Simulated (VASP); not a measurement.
# MnS with revPBE: from relaxation to properties, part 4 of 5

Aim: relax MnS, then compute properties on the relaxed cell. The start is a computed cell from the Materials Project.

VASP 6.6.1, plane waves and PAW; the level of theory is named at each step.

Still holding for the runs below: The cell holds one magnetic atom, so no antiferromagnetic order fits into it. Experiment finds antiferromagnetic order in this phase (below 150 K, arxiv:1108.4537), so this ferromagnetic run describes another state. The k-mesh is coarse for a metal.

So far, moment of the cell, from the last line of the log (μB): step 2 (relaxing cell and atoms (revPBE)) 4.67; step 5 (density of states (revPBE)) 4.74.

### 6. Zone-centre phonons (revPBE)

Level of this step: revPBE, spin-polarised from a ferromagnetic start; plane waves and PAW (Mn_pv, S) (VASP).

Zone-centre modes test whether the atoms sit at a minimum within this cell. IBRION = 8 takes the force constants from linear response, which needs tightly converged orbitals.

Input file INCAR:

```
SYSTEM = MnS
PREC = Accurate
ENCUT = 400
EDIFF = 1E-08
NELM = 100
ISMEAR = 0
SIGMA = 0.05
LREAL = .FALSE.
ALGO = Normal
GGA = RE
ISPIN = 2
MAGMOM = 4.242 0.093
LMAXMIX = 4
LORBIT = 11
LWAVE = .FALSE.
LCHARG = .FALSE.
IBRION = 8
ISIF = 2
```

Input file POSCAR:

```
MnS
1.0
    0.0000000000      2.5857884300      2.5857884300
    2.5857884300      0.0000000000      2.5857884300
    2.5857884300      2.5857884300      0.0000000000
Mn S
1 1
Direct
    0.0000000000      0.0000000000      0.0000000000
    0.5000000000      0.5000000000      0.5000000000
```

Input file KPOINTS:

```
Automatic mesh
0
Gamma
8 8 8
0 0 0
```

Potentials, in the order of the species: Mn_pv and S (PBE family, release 64).

Launch:

```sh
mpirun -np 1 vasp_std
```

What it wrote:

```text
[... set-up lines as in an earlier step ...]
 entering main loop
       N       E                     dE             d eps       ncg     rms          rms(c)
[... 14 cycles as in an earlier step ...]
DAV:  15    -0.135408850051E+02   -0.13568E-05   -0.11521E-06  2097   0.795E-03    0.146E-03
DAV:  16    -0.135408849806E+02    0.24466E-07   -0.23490E-08  1935   0.135E-03    0.678E-04
DAV:  17    -0.135408850733E+02   -0.92604E-07   -0.37865E-08  1985   0.126E-03    0.610E-04
DAV:  18    -0.135408850447E+02    0.28582E-07   -0.26257E-09  1101   0.458E-04    0.142E-04
DAV:  19    -0.135408850639E+02   -0.19232E-07   -0.48076E-10  1052   0.208E-04    0.516E-05
DAV:  20    -0.135408850641E+02   -0.20964E-09   -0.53821E-11   996   0.697E-05
   1 F= -.13540885E+02 E0= -.13540528E+02  d E =-.713555E-03  mag=     4.6734
 Linear response reoptimize wavefunctions to high precision
DAV:   1    -0.135408850668E+02   -0.27107E-08   -0.15868E-11  1066   0.387E-05
DAV:   2    -0.135408850668E+02    0.51841E-10    0.13457E-12   996   0.106E-05
 Linear response DOF=           2
 Linear response progress:
  Degree of freedom:   1/  2
       N       E                     dE             d eps       ncg     rms          rms(c)
RMM:   1    -0.603497649462E+00   -0.60350E+00   -0.26761E+01  3678   0.228E+02
RMM:   2    -0.692136440586E+00   -0.88639E-01   -0.10921E-01  5175   0.345E+00    0.126E+00
RMM:   3    -0.655543525329E+00    0.36593E-01   -0.28335E-02  5676   0.153E+00    0.500E-01
RMM:   4    -0.665160475012E+00   -0.96169E-02   -0.34117E-03  5688   0.497E-01    0.783E-02
RMM:   5    -0.665350134326E+00   -0.18966E-03   -0.42462E-04  6352   0.158E-01    0.425E-02
RMM:   6    -0.665462731916E+00   -0.11260E-03   -0.45979E-05  5951   0.696E-02    0.149E-02
RMM:   7    -0.665486032748E+00   -0.23301E-04   -0.65700E-06  6385   0.217E-02    0.545E-03
RMM:   8    -0.665428485108E+00    0.57548E-04   -0.88054E-07  6436   0.712E-03    0.247E-03
RMM:   9    -0.665386161454E+00    0.42324E-04   -0.14719E-07  5877   0.369E-03    0.405E-04
RMM:  10    -0.665390305052E+00   -0.41436E-05   -0.44589E-07  6098   0.144E-03    0.263E-04
RMM:  11    -0.665389728524E+00    0.57653E-06   -0.26129E-07  6519   0.496E-04    0.125E-04
RMM:  12    -0.665391023761E+00   -0.12952E-05   -0.25349E-07  6449   0.227E-04    0.242E-05
RMM:  13    -0.665390887885E+00    0.13588E-06   -0.13340E-07  6334   0.114E-04    0.182E-05
RMM:  14    -0.665390857206E+00    0.30680E-07   -0.13436E-07  6529   0.493E-05    0.932E-06
RMM:  15    -0.665390852300E+00    0.49058E-08   -0.75582E-08  6818   0.264E-05    0.570E-06
 first order change of Fermi-energy   0.89751E-04
 force on displaced ion       1 direction 1 :  -3.051   0.000   0.000
 Linear response progress:
  Degree of freedom:   2/  2
       N       E                     dE             d eps       ncg     rms          rms(c)
RMM:   1    -0.102452447578E+00   -0.10245E+00    0.48449E-02  8070   0.202E+00
RMM:   2    -0.102321259401E+00    0.13119E-03   -0.27692E-03  6032   0.351E-01    0.119E-01
RMM:   3    -0.102900174417E+00   -0.57892E-03   -0.33694E-04  6062   0.130E-01    0.538E-02
RMM:   4    -0.103478408083E+00   -0.57823E-03   -0.11778E-04  6262   0.748E-02    0.475E-02
RMM:   5    -0.103533839557E+00   -0.55431E-04   -0.68129E-06  6177   0.243E-02    0.138E-02
RMM:   6    -0.103570642877E+00   -0.36803E-04   -0.39761E-06  6007   0.192E-02    0.112E-02
RMM:   7    -0.103584628048E+00   -0.13985E-04   -0.86852E-07  6064   0.980E-03    0.275E-03
RMM:   8    -0.103587500070E+00   -0.28720E-05   -0.53991E-08  6420   0.209E-03    0.206E-03
RMM:   9    -0.103592710862E+00   -0.52108E-05   -0.58254E-08  5958   0.167E-03    0.531E-04
RMM:  10    -0.103592102143E+00    0.60872E-06    0.18465E-07  6375   0.522E-04    0.494E-05
RMM:  11    -0.103591755820E+00    0.34632E-06    0.13143E-07  6540   0.136E-04    0.433E-05
RMM:  12    -0.103591681565E+00    0.74255E-07   -0.21931E-07  6333   0.621E-05    0.274E-05
RMM:  13    -0.103591716668E+00   -0.35103E-07    0.44479E-09  6448   0.215E-05    0.108E-05
RMM:  14    -0.103591729277E+00   -0.12609E-07    0.67776E-09  6232   0.830E-06    0.331E-06
RMM:  15    -0.103591722834E+00    0.64428E-08    0.33370E-09  5299   0.471E-06    0.118E-06
 first order change of Fermi-energy   0.10639E-02
 force on displaced ion       2 direction 1 :  -3.032   0.000   0.000
 Linear response finished
```

Elapsed: 1.7 min, on 1 MPI rank of Intel Xeon Platinum 8488C (Sapphire Rapids), shared host; peak memory 0.22 GiB.

Parts of OUTCAR (step 6):

```text
   NELECT =      19.0000    total number of electrons

  Total       -0.0122880     -0.0122880     -0.0122880      0.0000000      0.0000000      0.0000000
  in kB       -0.5693537     -0.5693537     -0.5693537      0.0000000      0.0000000      0.0000000
  external PRESSURE =      -0.5693537 kB  Pullay stress =       0.0000000 kB

 Eigenvectors and eigenvalues of the dynamical matrix
 ----------------------------------------------------

   1 f  =    6.056475 THz    38.053955 2PiTHz  202.022263 cm-1    25.047557 meV
             X         Y         Z           dx          dy          dz
      0.000000  0.000000  0.000000     0.000000    0.608257    0.000000
      2.585788  2.585788  2.585788     0.000000   -0.793740    0.000000

   2 f  =    6.056475 THz    38.053955 2PiTHz  202.022263 cm-1    25.047557 meV
             X         Y         Z           dx          dy          dz
      0.000000  0.000000  0.000000    -0.608257    0.000000    0.000000
      2.585788  2.585788  2.585788     0.793740    0.000000    0.000000

   3 f  =    6.056475 THz    38.053955 2PiTHz  202.022263 cm-1    25.047557 meV
             X         Y         Z           dx          dy          dz
      0.000000  0.000000  0.000000     0.000000    0.000000   -0.608257
      2.585788  2.585788  2.585788     0.000000    0.000000    0.793740

   4 f/i=    0.008905 THz     0.055951 2PiTHz    0.297035 cm-1     0.036828 meV
             X         Y         Z           dx          dy          dz
      0.000000  0.000000  0.000000     0.793740    0.000000    0.000000
      2.585788  2.585788  2.585788     0.608257    0.000000    0.000000

   5 f/i=    0.008905 THz     0.055951 2PiTHz    0.297035 cm-1     0.036828 meV
             X         Y         Z           dx          dy          dz
      0.000000  0.000000  0.000000     0.000000   -0.793740    0.000000
      2.585788  2.585788  2.585788     0.000000   -0.608257    0.000000

   6 f/i=    0.008905 THz     0.055951 2PiTHz    0.297035 cm-1     0.036828 meV
             X         Y         Z           dx          dy          dz
      0.000000  0.000000  0.000000     0.000000    0.000000    0.793740
      2.585788  2.585788  2.585788     0.000000    0.000000    0.608257

 ELASTIC MODULI CONTR FROM IONIC RELAXATION (kBar)
 Direction    XX          YY          ZZ          XY          YZ          ZX
 --------------------------------------------------------------------------------
 XX           0.0000      0.0000      0.0000      0.0000      0.0000      0.0000
 YY           0.0000      0.0000      0.0000      0.0000      0.0000      0.0000
 ZZ           0.0000      0.0000      0.0000      0.0000      0.0000      0.0000
 XY           0.0000      0.0000      0.0000      0.0000      0.0000      0.0000
 YZ           0.0000      0.0000      0.0000      0.0000      0.0000      0.0000
 ZX           0.0000      0.0000      0.0000      0.0000      0.0000      0.0000
 --------------------------------------------------------------------------------

[... 10 parts as in an earlier step ...]

[... 3 further parts left out ...]
```

Energies printed during the response cycles are not total energies of the cell.

This step gave:

```yaml
irreducible_k_points: 29
pressure_of_the_cell: -0.05694 GPa
largest_force_of_the_cell: 0 eV/Å
fermi_energy: 7.048 eV
moment_of_the_cell_from_the_last_line_of_the_log: 4.673 μB
```

Spin moment in the PAW sphere by atom:

```tsv
atom	spin moment in the PAW sphere (μB)
Mn1	4.24
S2	0.09
```

The modes at Γ (shares of kinetic energy by element, %):

```tsv
mode	frequency (cm⁻¹)	symmetry	Mn %	S %
1	-0.3	acoustic	63	37
2	-0.3	acoustic	63	37
3	-0.3	acoustic	63	37
4	202.0	T1u	37	63
5	202.0	T1u	37	63
6	202.0	T1u	37	63
```

Displacements in mode 4 (202.0 cm⁻¹), the largest set to 1:
```
Mn1  0.00  0.00 -0.59
S2   0.00  0.00  1.00
```

The three acoustic modes lie within 0.3 cm⁻¹ of zero, and all others are real. By the characters of their eigenvectors the optical modes sort into (cm⁻¹) infrared active: T1u 202.

### 7. Electric field gradients (revPBE)

Field gradients probe how far the charge around each nucleus departs from cubic symmetry; LASPH keeps the non-spherical terms inside the spheres.

INCAR: that of step 6 with these lines changed.

```diff
@@ -3,3 +3,3 @@
 ENCUT = 400
-EDIFF = 1E-08
+EDIFF = 1E-07
 NELM = 100
@@ -16,3 +16,3 @@
 LCHARG = .FALSE.
-IBRION = 8
-ISIF = 2
+LEFG = .TRUE.
+LASPH = .TRUE.
```

POSCAR is that of step 6.

KPOINTS is that of step 6.

Launch:

```sh
mpirun -np 1 vasp_std
```

What it wrote:

```text
[... set-up lines as in an earlier step ...]
 entering main loop
       N       E                     dE             d eps       ncg     rms          rms(c)
DAV:   1     0.119994490166E+03    0.11999E+03   -0.95106E+03  1820   0.109E+03
DAV:   2    -0.932533153769E+01   -0.12932E+03   -0.12418E+03  1915   0.304E+02
DAV:   3    -0.145690666448E+02   -0.52437E+01   -0.52150E+01  2104   0.692E+01
DAV:   4    -0.146322653874E+02   -0.63199E-01   -0.63191E-01  2055   0.783E+00
DAV:   5    -0.146335229934E+02   -0.12576E-02   -0.12576E-02  2244   0.112E+00    0.119E+01
DAV:   6    -0.135364898585E+02    0.10970E+01   -0.78711E+00  1832   0.350E+01    0.109E+01
DAV:   7    -0.135352101360E+02    0.12797E-02   -0.80872E-01  1792   0.127E+01    0.636E+00
DAV:   8    -0.135438884376E+02   -0.86783E-02   -0.51881E-02  2048   0.237E+00    0.327E+00
DAV:   9    -0.135404419280E+02    0.34465E-02   -0.10529E-02  1915   0.135E+00    0.246E-01
DAV:  10    -0.135409844392E+02   -0.54251E-03   -0.21917E-03  2007   0.418E-01    0.140E-01
DAV:  11    -0.135410470162E+02   -0.62577E-04   -0.16887E-04  1938   0.140E-01    0.971E-02
DAV:  12    -0.135410855705E+02   -0.38554E-04   -0.64111E-05  1936   0.623E-02    0.690E-02
DAV:  13    -0.135410958814E+02   -0.10311E-04   -0.13831E-05  2116   0.353E-02    0.311E-02
DAV:  14    -0.135410966663E+02   -0.78486E-06   -0.11414E-05  1831   0.392E-02    0.811E-03
DAV:  15    -0.135410980540E+02   -0.13877E-05   -0.11591E-06  2104   0.802E-03    0.148E-03
DAV:  16    -0.135410980278E+02    0.26148E-07   -0.21612E-08  1171   0.134E-03
ion   1
     0.0000000    -0.0000000    -0.0000000    -0.0000000    -0.0000000     0.0000000
     0.0000442    -0.0000000    -0.0000000    -0.0000000    -0.0000000     0.0000000
     0.0000608    -0.0000000    -0.0000000    -0.0000000    -0.0000000     0.0000000
     0.0000838    -0.0000000    -0.0000000    -0.0000000    -0.0000000     0.0000000
     0.0001154    -0.0000000    -0.0000000    -0.0000000    -0.0000000     0.0000000

     0.0000000    -0.0000000    -0.0000000     0.0000000    -0.0000000     0.0000000
     0.0000442    -0.0000000    -0.0000000     0.0000000    -0.0000000     0.0000000
     0.0000608    -0.0000000    -0.0000000     0.0000000    -0.0000000     0.0000000
     0.0000838    -0.0000000    -0.0000000     0.0000000    -0.0000000     0.0000000
     0.0001154    -0.0000000    -0.0000000     0.0000000    -0.0000000     0.0000000

ion   2
     0.0000000     0.0000000    -0.0000000    -0.0000000    -0.0000000     0.0000000
     0.0000369     0.0000000    -0.0000000    -0.0000000    -0.0000000     0.0000000
     0.0000508     0.0000000    -0.0000000    -0.0000000    -0.0000000     0.0000000
     0.0000700     0.0000000    -0.0000000    -0.0000000    -0.0000000     0.0000000
     0.0000964     0.0000000    -0.0000000    -0.0000000    -0.0000000     0.0000000

     0.0000000     0.0000000    -0.0000000    -0.0000000    -0.0000000     0.0000000
     0.0000369     0.0000000    -0.0000000    -0.0000000    -0.0000000     0.0000000
     0.0000508     0.0000000    -0.0000000    -0.0000000    -0.0000000     0.0000000
     0.0000700     0.0000000    -0.0000000    -0.0000000    -0.0000000     0.0000000
     0.0000964     0.0000000    -0.0000000    -0.0000000    -0.0000000     0.0000000

   1 F= -.13541098E+02 E0= -.13540740E+02  d E =-.716496E-03  mag=     4.6736
```

Elapsed: 20 s, on 1 MPI rank; peak memory 0.15 GiB.

OUTCAR, selected parts (step 7):

```text
   NELECT =      19.0000    total number of electrons

 E-fermi :   7.0498

 spin component 1
 k-point     1 :       0.0000    0.0000    0.0000
  band No.  band energies     occupation
    ...
      8       3.6468      1.00000
      9       3.6468      1.00000
     10       5.0615      1.00000
     11       5.0615      1.00000
     12       5.0615      1.00000
     13       8.8910      0.00000
     14      15.5820      0.00000
     15      15.5820      0.00000

 k-point     2 :       0.1250    0.0000    0.0000
  band No.  band energies     occupation
    ...
      8       3.6357      1.00000
      9       3.6357      1.00000
     10       4.5170      1.00000
     11       5.5754      1.00000
     12       5.5754      1.00000
     13       9.8081      0.00000
     14      14.4888      0.00000
     15      15.4523      0.00000

  Total       -0.0125507     -0.0125507     -0.0125507      0.0000000      0.0000000     -0.0000000
  in kB       -0.5815263     -0.5815263     -0.5815263      0.0000000      0.0000000     -0.0000000
  external PRESSURE =      -0.5815263 kB  Pullay stress =       0.0000000 kB

 POSITION                                       TOTAL-FORCE (eV/Angst)
 -----------------------------------------------------------------------------------
      0.00000      0.00000      0.00000         0.000000      0.000000      0.000000
      2.58579      2.58579      2.58579        -0.000000     -0.000000     -0.000000
 -----------------------------------------------------------------------------------
    total drift:                                0.000000     -0.000000     -0.000000

  FREE ENERGIE OF THE ION-ELECTRON SYSTEM (eV)
  ---------------------------------------------------
  free  energy   TOTEN  =       -13.5410980278 eV

  energy  without entropy=      -13.5403815317  energy(sigma->0) =      -13.54073978

 Electric field gradients after diagonalization (V/A^2)
 (convention: |V_zz| > |V_xx| > |V_yy|)
----------------------------------------------------------------------
 ion       V_xx      V_yy      V_zz     asymmetry (V_yy - V_xx)/ V_zz
----------------------------------------------------------------------
   1      -0.007    -0.007     0.013       0.000
   2       0.001     0.001    -0.001       0.000
----------------------------------------------------------------------

 magnetization (x)
# of ion       s       p       d       tot
------------------------------------------
    1        0.052   0.041   4.149   4.242
    2        0.026   0.066   0.000   0.093
--------------------------------------------------
tot          0.078   0.108   4.149   4.334

[... 9 parts as in an earlier step ...]

[... 13 further parts left out ...]
```

This step gave:

| Quantity | Value |
| --- | --- |
| free energy (TOTEN) | -13.54 eV |
| Fermi energy | 7.050 eV |
| pressure | -0.05815 GPa |
| moment of the cell, from the last line of the log | 4.674 μB |

Electric field gradients, by row:

```tsv
atom	Vxx (V/Å²)	Vyy (V/Å²)	Vzz (V/Å²)	asymmetry
Mn1	-0.007	-0.007	0.013	-
S2	0.001	0.001	-0.001	-
```

All gradients vanish within the noise.

The run ends at a pressure of -0.06 GPa.

(Continued in part 5 of 5.)

[Lines on the potential files, build, host, timing and source positions are cut from VASP's logs without a mark.]

[Logs are printed without paths, hosts, clocks, repeated set-up lines and the standing remarks that a program may print on its own settings, such as how far it seeks lower states.]

[Hosts, paths, dates, database ids (printed as entryN), source tags and the programs' standing remarks are cut or masked in the printed files.]

[A measured line is paired with the nearest computed mode of its activity, which favours agreement.]

[In band tables of VASP the shares of atoms and orbitals are scaled to a sum of 1 inside the atoms' spheres.]
